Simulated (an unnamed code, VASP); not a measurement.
# Rb2Mo3O10 (C2/c) in two plane-wave programs, part 2 of 2

Aim: how closely do two programs agree when they are given the same cell, functional and k mesh? The structure shown is the start of the unnamed-code relaxation below; VASP solves that cell, so the two are compared at the walk's first step.

VASP 6.6.1 and the unnamed code.

So far: The structure; the unnamed code: relaxation, PBEsol.

**3. VASP: single point, PBEsol, start cell**

Level of this step: PBEsol, no spin polarisation; plane waves and PAW (Rb_sv, Mo_sv, O) (VASP).

The same cell, functional, mesh and smearing now go to VASP, with its own data sets.

Lines of VASP's logs that name or quote its potential files are left out.

INCAR reads:

```
SYSTEM = Rb2Mo3O10
PREC = Accurate
ENCUT = 520
EDIFF = 1E-06
NELM = 120
ISMEAR = -1
SIGMA = 0.01
LREAL = .FALSE.
ALGO = Normal
GGA = PS
NBANDS = 144
LASPH = .TRUE.
LORBIT = 11
LWAVE = .FALSE.
LCHARG = .FALSE.
ISIF = 2
GGA_COMPAT = .FALSE.
EFERMI = MIDGAP
KPAR = 4
```

POSCAR reads:

```
Rb2Mo3O10
1.0
    7.0835770000     -4.0764930000      0.0000000000
    7.0835770000      4.0764930000      0.0000000000
   -1.2887700000      0.0000000000      9.0962150000
Rb Mo O
4 6 20
Direct
    0.5958012533      0.7678020443      0.6589383331
    0.2321979607      0.4041987517      0.8410617218
    0.4041987467      0.2321979657      0.3410617218
    0.7678020393      0.5958012583      0.1589383331
    0.8193943075      0.9649257780      0.9782121464
    0.0350742270      0.1806056975      0.5217879084
    0.1806056924      0.0350742320      0.0217879084
    0.9649257730      0.8193943126      0.4782121464
    0.7101030224      0.2898969826      0.7500000274
    0.2898969776      0.7101030274      0.2500000274
    0.6533796904      0.1079189280      0.8193928188
    0.8920810770      0.3466203146      0.6806072360
    0.3466203096      0.8920810820      0.1806072360
    0.1079189230      0.6533796954      0.3193928188
    0.0566694700      0.8932714267      0.0924101948
    0.1067285783      0.9433305350      0.4075898601
    0.9433305300      0.1067285833      0.9075898601
    0.8932714217      0.0566694750      0.5924101948
    0.6697389927      0.0490947332      0.1170620417
    0.9509052718      0.3302610123      0.3829380132
    0.3302610073      0.9509052768      0.8829380132
    0.0490947282      0.6697389977      0.6170620417
    0.8570459254      0.7411943884      0.9190672714
    0.2588056166      0.1429540796      0.5809327835
    0.1429540746      0.2588056216      0.0809327835
    0.7411943834      0.8570459304      0.4190672714
    0.5276784974      0.3689766476      0.6168080899
    0.6310233574      0.4723215076      0.8831919649
    0.4723215026      0.6310233624      0.3831919649
    0.3689766426      0.5276785024      0.1168080899
```

KPOINTS reads:

```
Automatic mesh
0
Gamma
4 4 3
0 0 0
```

PAW data sets: Rb_sv, Mo_sv and O (PBE family, release 64).

Command:

```
mpirun -np 4 vasp_std
```

Numbers of over 12 decimals in the logs are rounded to 6 here.

Output:

```text
[banner, memory and clock lines left out]
running    4 mpi-ranks, on    1 nodes
 distrk:  each k-point on    1 cores,    4 groups
 distr:  one band on    1 cores,    1 groups

 POSCAR found type information on POSCAR RbMoO
 POSCAR found :  3 types and      30 ions
|                                                                             |
|               ----> ADVICE to this user running VASP <----                  |
|                                                                             |
|     You have a (more or less) 'large supercell' and for larger cells it     |
|     might be more efficient to use real-space projection operators.         |
|     Therefore, try LREAL= Auto in the INCAR file.                           |
|     Mind: For very accurate calculation, you might also keep the            |
|     reciprocal projection scheme (i.e. LREAL=.FALSE.).                      |
|                                                                             |

|                                                                             |
|               ----> ADVICE to this user running VASP <----                  |
|                                                                             |
|     You enforced a specific xc type in the INCAR file but a different       |
|     [... a line on the potential file left out ...]
|     I HOPE YOU KNOW WHAT YOU ARE DOING!                                     |
|                                                                             |

 LDA part: xc-table for (Slater+PW92), standard interpolation
 POSCAR, INCAR and KPOINTS ok, starting setup
 FFT: planning ... GRIDC
 FFT: planning ... GRID_SOFT
 FFT: planning ... GRID
 WAVECAR not read
 entering main loop
       N       E                     dE             d eps       ncg     rms          rms(c)
DAV:   1     0.223106743759E+04    0.22311E+04   -0.13646E+05  5248   0.159E+03
DAV:   2    -0.125689819382E+03   -0.23568E+04   -0.22938E+04  6064   0.415E+02
DAV:   3    -0.293384300507E+03   -0.16769E+03   -0.16645E+03  5856   0.112E+02
DAV:   4    -0.297560278624E+03   -0.41760E+01   -0.41604E+01  6176   0.171E+01
DAV:   5    -0.297780584828E+03   -0.22031E+00   -0.22022E+00  7384   0.295E+00    0.148E+02
DAV:   6    -0.252724175773E+03    0.45056E+02   -0.36592E+02  5176   0.604E+01    0.303E+01
DAV:   7    -0.247567263965E+03    0.51569E+01   -0.12349E+02  5152   0.385E+01    0.461E+01
DAV:   8    -0.241383609141E+03    0.61837E+01   -0.12256E+01  5304   0.145E+01    0.752E+00
DAV:   9    -0.241470286789E+03   -0.86678E-01   -0.31289E+00  6136   0.485E+00    0.317E+00
DAV:  10    -0.241420900501E+03    0.49386E-01   -0.22663E-01  5944   0.177E+00    0.150E+00
DAV:  11    -0.241432262757E+03   -0.11362E-01   -0.84135E-02  5808   0.911E-01    0.588E-01
DAV:  12    -0.241430987559E+03    0.12752E-02   -0.97949E-03  6048   0.423E-01    0.338E-01
DAV:  13    -0.241431759224E+03   -0.77167E-03   -0.45695E-03  5792   0.218E-01    0.124E-01
DAV:  14    -0.241431955751E+03   -0.19653E-03   -0.10811E-03  5856   0.111E-01    0.487E-02
DAV:  15    -0.241432133901E+03   -0.17815E-03   -0.23065E-04  5608   0.524E-02    0.312E-02
DAV:  16    -0.241432204096E+03   -0.70195E-04   -0.57196E-05  5544   0.267E-02    0.188E-02
DAV:  17    -0.241432224680E+03   -0.20584E-04   -0.27593E-05  5672   0.164E-02    0.886E-03
DAV:  18    -0.241432231299E+03   -0.66188E-05   -0.79407E-06  5064   0.961E-03    0.366E-03
DAV:  19    -0.241432232629E+03   -0.13296E-05   -0.18931E-06  3872   0.481E-03    0.182E-03
DAV:  20    -0.241432232799E+03   -0.17060E-06   -0.58397E-07  2904   0.240E-03
   1 F= -.24143223E+03 E0= -.24143223E+03  d E =0.000000E+00
```

OUTCAR, selected parts (step 3):

```text
ion  position               nearest neighbor table
   1  0.596  0.768  0.659-  21 2.87  29 2.92  26 2.95  23 2.96  24 3.01  12 3.07  11 3.20  28 3.24
                            22 3.44  27 3.54   9 3.71   8 3.83   5 3.88   6 4.25  10 4.37   6 4.45
   2  0.232  0.404  0.841-  22 2.87  30 2.92  25 2.95  24 2.96  23 3.01  11 3.07  12 3.20  27 3.24
                            21 3.44  28 3.54   9 3.71   7 3.83   6 3.88   5 4.25  10 4.37   5 4.45
   3  0.404  0.232  0.341-  19 2.87  27 2.92  24 2.95  25 2.96  26 3.01  14 3.07  13 3.20  30 3.24
                            20 3.44  29 3.54  10 3.71   6 3.83   7 3.88   8 4.25   9 4.37   8 4.45
   4  0.768  0.596  0.159-  20 2.87  28 2.92  23 2.95  26 2.96  25 3.01  13 3.07  14 3.20  29 3.24
                            19 3.44  30 3.54  10 3.71   5 3.83   8 3.88   7 4.25   9 4.37   7 4.45
   5  0.819  0.965  0.978-  19 1.71  23 1.72  11 1.92  15 1.93  17 2.08   7 3.25   9 3.28   4 3.83
                             1 3.88   2 4.25   2 4.45   3 4.57
   6  0.035  0.181  0.522-  20 1.71  24 1.72  12 1.92  16 1.93  18 2.08   8 3.25   9 3.28   3 3.83
                             2 3.88   1 4.25   1 4.45   4 4.57
   7  0.181  0.035  0.022-  21 1.71  25 1.72  13 1.92  17 1.93  15 2.08   5 3.25  10 3.28   2 3.83
                             3 3.88   4 4.25   4 4.45   1 4.57
   8  0.965  0.819  0.478-  22 1.71  26 1.72  14 1.92  18 1.93  16 2.08   6 3.25  10 3.28   1 3.83
                             4 3.88   3 4.25   3 4.45   2 4.57
   9  0.710  0.290  0.750-  27 1.71  28 1.71  11 1.96  12 1.96  18 2.23  17 2.23   5 3.28   6 3.28
                             1 3.71   2 3.71   3 4.37   4 4.37
  10  0.290  0.710  0.250-  29 1.71  30 1.71  13 1.96  14 1.96  15 2.23  16 2.23   7 3.28   8 3.28
                             4 3.71   3 3.71   2 4.37   1 4.37
  11  0.653  0.108  0.819-   5 1.92   9 1.96   2 3.07   1 3.20
  12  0.892  0.347  0.681-   6 1.92   9 1.96   1 3.07   2 3.20
  13  0.347  0.892  0.181-   7 1.92  10 1.96   4 3.07   3 3.20
  14  0.108  0.653  0.319-   8 1.92  10 1.96   3 3.07   4 3.20
  15  0.057  0.893  0.092-   5 1.93   7 2.08  10 2.23
  16  0.107  0.943  0.408-   6 1.93   8 2.08  10 2.23
  17  0.943  0.107  0.908-   7 1.93   5 2.08   9 2.23
  18  0.893  0.057  0.592-   8 1.93   6 2.08   9 2.23
  19  0.670  0.049  0.117-   5 1.71   3 2.87   4 3.44
  20  0.951  0.330  0.383-   6 1.71   4 2.87   3 3.44
  21  0.330  0.951  0.883-   7 1.71   1 2.87   2 3.44
  22  0.049  0.670  0.617-   8 1.71   2 2.87   1 3.44
  23  0.857  0.741  0.919-   5 1.72   4 2.95   1 2.96   2 3.01
  24  0.259  0.143  0.581-   6 1.72   3 2.95   2 2.96   1 3.01
  25  0.143  0.259  0.081-   7 1.72   2 2.95   3 2.96   4 3.01
  26  0.741  0.857  0.419-   8 1.72   1 2.95   4 2.96   3 3.01
  27  0.528  0.369  0.617-   9 1.71   3 2.92   2 3.24   1 3.54
  28  0.631  0.472  0.883-   9 1.71   4 2.92   1 3.24   2 3.54
  29  0.472  0.631  0.383-  10 1.71   1 2.92   4 3.24   3 3.54
  30  0.369  0.528  0.117-  10 1.71   2 2.92   3 3.24   4 3.54

  LATTYP: Found a base centered monoclinic cell.
 ALAT       =    14.1671540000
 B/A-ratio  =     0.5754850974
 C/A-ratio  =     0.6484759839
 COS(beta)  =    -0.1402810172

 Subroutine GETGRP returns: Found  4 space group operations
 (whereof  2 operations were pure point group operations)

The static configuration has the point symmetry S_2 .
 The point group associated with its full space group is C_2h.

 Found     17 irreducible k-points:

   k-points           NKPTS =     17   k-points in BZ     NKDIM =     17   number of bands    NBANDS=    144

   dimension x,y,z NGX =    64 NGY =   64 NGZ =   70
   dimension x,y,z NGXF=   128 NGYF=  128 NGZF=  140

   ENCUT  =  520.0 eV  38.22 Ry    6.18 a.u.  15.20 15.20 17.08*2*pi/ulx,y,z

   NELECT =     240.0000    total number of electrons

 k-points in reciprocal lattice and weights: Automatic mesh
   0.00000000  0.00000000  0.00000000       0.021
   0.25000000  0.00000000  0.00000000       0.083
   0.50000000  0.00000000  0.00000000       0.042
   0.25000000  0.25000000  0.00000000       0.042
   0.50000000  0.25000000  0.00000000       0.083
  -0.25000000  0.25000000  0.00000000       0.042
   0.50000000  0.50000000  0.00000000       0.021
   0.00000000  0.00000000  0.33333333       0.042
   0.25000000  0.00000000  0.33333333       0.083
[...]
-0.25000000  0.50000000  0.33333333       0.083
  -0.25000000 -0.25000000  0.33333333       0.042

 average (electrostatic) potential at core
       1 -35.7764       2 -35.7764       3 -35.7764       4 -35.7764       5 -81.3569
       6 -81.3569       7 -81.3569       8 -81.3569       9 -81.4286      10 -81.4286
      11 -73.6706      12 -73.6706      13 -73.6706      14 -73.6706      15 -73.5987
      16 -73.5987      17 -73.5987      18 -73.5987      19 -73.6882      20 -73.6882
      21 -73.6882      22 -73.6882      23 -73.6682      24 -73.6682      25 -73.6682
      26 -73.6682      27 -73.6646      28 -73.6646      29 -73.6646      30 -73.6646

 E-fermi :   1.5801

 k-point     1 :       0.0000    0.0000    0.0000
  band No.  band energies     occupation
    ...
    116      -0.4941      2.00000
    117      -0.4711      2.00000
    118      -0.4405      2.00000
    119      -0.3678      2.00000
    120      -0.1539      2.00000
    121       3.3475      0.00000
    122       3.3539      0.00000
    123       3.5801      0.00000
    124       3.5970      0.00000
    125       3.6742      0.00000
    ...

 k-point     2 :       0.2500    0.0000    0.0000
  band No.  band energies     occupation
    ...
    116      -0.5216      2.00000
    117      -0.4718      2.00000
    118      -0.4249      2.00000
    119      -0.3659      2.00000
    120      -0.1648      2.00000
    121       3.3696      0.00000
    122       3.3868      0.00000
    123       3.5336      0.00000
    124       3.5506      0.00000
    125       3.6615      0.00000
    ...

 k-point     3 :       0.5000    0.0000    0.0000
  band No.  band energies     occupation
    ...
    116      -0.4760      2.00000
    117      -0.4623      2.00000
    118      -0.4604      2.00000
    119      -0.3257      2.00000
    120      -0.1871      2.00000
    121       3.4155      0.00000
    122       3.4394      0.00000
    123       3.4680      0.00000
    124       3.4862      0.00000
    125       3.6642      0.00000
    ...

  Total        1.1481167      2.1610227      2.1944806      0.0000000      0.0000000      0.9866240
  in kB        3.5016005      6.5908264      6.6928686      0.0000000      0.0000000      3.0090696
  external PRESSURE =       5.5950985 kB  Pullay stress =       0.0000000 kB

  energy-cutoff  :      520.00
  volume of cell :      525.33
      direct lattice vectors                 reciprocal lattice vectors
     7.083577000 -4.076493000  0.000000000     0.070585807 -0.122654448  0.010000739
     7.083577000  4.076493000  0.000000000     0.070585807  0.122654448  0.010000739
    -1.288770000  0.000000000  9.096215000     0.000000000  0.000000000  0.109935836

 POSITION                                       TOTAL-FORCE (eV/Angst)
 -----------------------------------------------------------------------------------
      8.80997      0.70116      5.99384         0.013252      0.014729     -0.001836
      3.42403      0.70116      7.65048        -0.013252      0.014729      0.001836
      4.06841     -0.70116      3.10237        -0.013252     -0.014729      0.001836
      9.45435     -0.70116      1.44574         0.013252     -0.014729     -0.001836
     11.37868      0.59326      8.89803         0.605178     -0.012098     -0.219600
      0.85532      0.59326      4.74629        -0.605178     -0.012098      0.219600
      1.49971     -0.59326      0.19819        -0.605178      0.012098      0.219600
     12.02306     -0.59326      4.34992         0.605178      0.012098     -0.219600
      6.11700     -1.71297      6.82216        -0.000000     -0.799921      0.000000
      6.76138      1.71297      2.27405         0.000000      0.799921      0.000000
      4.33671     -2.22357      7.45337         0.074473      0.007317      0.017975
      7.89729     -2.22357      6.19095        -0.074473      0.007317     -0.017975
      8.54168      2.22357      1.64284        -0.074473     -0.007317     -0.017975
      4.98109      2.22357      2.90527         0.074473     -0.007317      0.017975
      6.60988      3.41040      0.84058         0.039928      0.000210     -0.016169
      6.91288      3.41040      3.70752        -0.039928      0.000210      0.016169
      6.26850     -3.41040      8.25563        -0.039928     -0.000210      0.016169
      5.96550     -3.41040      5.38869         0.039928     -0.000210     -0.016169
      4.94105     -2.53005      1.06482        -0.167788      0.230402      0.295787
      8.58172     -2.53005      3.48329         0.167788      0.230402     -0.295787
      7.93734      2.53005      8.03139         0.167788     -0.230402     -0.295787
      4.29666      2.53005      5.61293        -0.167788     -0.230402      0.295787
     10.13679     -0.47227      8.36003        -0.299425     -0.241151     -0.119858
      2.09721     -0.47227      5.28429         0.299425     -0.241151      0.119858
      2.74159      0.47227      0.73618         0.299425      0.241151      0.119858
     10.78118      0.47227      3.81193        -0.299425      0.241151     -0.119858
      5.55660     -0.64695      5.61062        -0.189486      0.273681     -0.348619
      6.67740     -0.64695      8.03370         0.189486      0.273681      0.348619
      7.32178      0.64695      3.48560         0.189486     -0.273681      0.348619
      6.20099      0.64695      1.06251        -0.189486     -0.273681     -0.348619
 -----------------------------------------------------------------------------------
    total drift:                               -0.000344     -0.000479     -0.004726

  FREE ENERGIE OF THE ION-ELECTRON SYSTEM (eV)
  ---------------------------------------------------
  free  energy   TOTEN  =      -241.4322327993 eV

  energy  without entropy=     -241.4322327993  energy(sigma->0) =     -241.43223280

 total charge
# of ion       s       p       d       tot
------------------------------------------
    1        1.933   5.358   0.019   7.310
    2        1.933   5.358   0.019   7.310
    3        1.933   5.358   0.019   7.310
    4        1.933   5.358   0.019   7.310
    5        2.450   6.371   4.011  12.832
    6        2.450   6.371   4.011  12.832
    7        2.450   6.371   4.011  12.832
    8        2.450   6.371   4.011  12.832
    9        2.440   6.372   3.933  12.745
   10        2.440   6.372   3.933  12.745
   11        1.571   3.450   0.000   5.020
   12        1.571   3.450   0.000   5.020
   13        1.571   3.450   0.000   5.020
   14        1.571   3.450   0.000   5.020
   15        1.563   3.482   0.000   5.045
   16        1.563   3.482   0.000   5.045
   17        1.563   3.482   0.000   5.045
   18        1.563   3.482   0.000   5.045
   19        1.594   3.389   0.000   4.983
   20        1.594   3.389   0.000   4.983
   21        1.594   3.389   0.000   4.983
   22        1.594   3.389   0.000   4.983
   23        1.591   3.400   0.000   4.991
   24        1.591   3.400   0.000   4.991
   25        1.591   3.400   0.000   4.991
   26        1.591   3.400   0.000   4.991
   27        1.596   3.387   0.000   4.983
   28        1.596   3.387   0.000   4.983
   29        1.596   3.387   0.000   4.983
   30        1.596   3.387   0.000   4.983
--------------------------------------------------
tot         54.071 128.090  23.983 206.145

[... 3 further parts left out ...]
```

This run has no spin polarisation, so a moment on Mo, if there is one, isn't seen.

**4. Comparison**

Known differences besides the potentials themselves: the cutoff is 420 eV in the unnamed code and 520 eV in VASP; the unnamed code makes its cores anew for this functional, VASP keeps those of its PBE data sets. Total energies have different zeros and are not compared.

Forces on 8 of the 30 atoms, those with the largest forces and the largest differences (eV/Å; atoms numbered as in POSCAR):

| atom | unnamed code x, y, z | VASP x, y, z |
| --- | --- | --- |
| Mo5 | 0.530, -0.005, -0.186 | 0.605, -0.012, -0.220 |
| Mo6 | -0.530, -0.005, 0.186 | -0.605, -0.012, 0.220 |
| Mo7 | -0.530, 0.005, 0.186 | -0.605, 0.012, 0.220 |
| Mo8 | 0.530, 0.005, -0.186 | 0.605, 0.012, -0.220 |
| Mo9 | 0.000, -0.666, 0.000 | 0.000, -0.800, 0.000 |
| Mo10 | 0.000, 0.666, 0.000 | 0.000, 0.800, 0.000 |
| O19 | -0.115, 0.168, 0.207 | -0.168, 0.230, 0.296 |
| O30 | -0.157, -0.196, -0.270 | -0.189, -0.274, -0.349 |

The forces differ by 52 meV/Å r.m.s., which is 21.5 % of the r.m.s. force of 0.241 eV/Å (both taken over all components).

**5. What came out**

```yaml
r_m_s_force_difference_single_point_pbesol_start_cell: 21 % of the r.m.s. force
```

The r.m.s. force difference is 21 % of the r.m.s. force (single point, PBEsol, start cell), beyond the 3 % picked in this series as the mark of a large difference. What causes the difference of the single point, PBEsol, start cell pair stays open here. How closely two codes agree says nothing of how well the functional describes the real material.

[Lines on the potential files, build, host, timing and source positions are cut from VASP's logs without a mark.]

[Logs are printed without paths, hosts, clocks, repeated set-up lines and the standing remarks that a program may print on its own settings, such as how far it seeks lower states.]

[Hosts, paths, dates, database ids (printed as entryN), source tags and the programs' standing remarks are cut or masked in the printed files.]

[VASP runs that did not converge can be left out without a line of their own.]
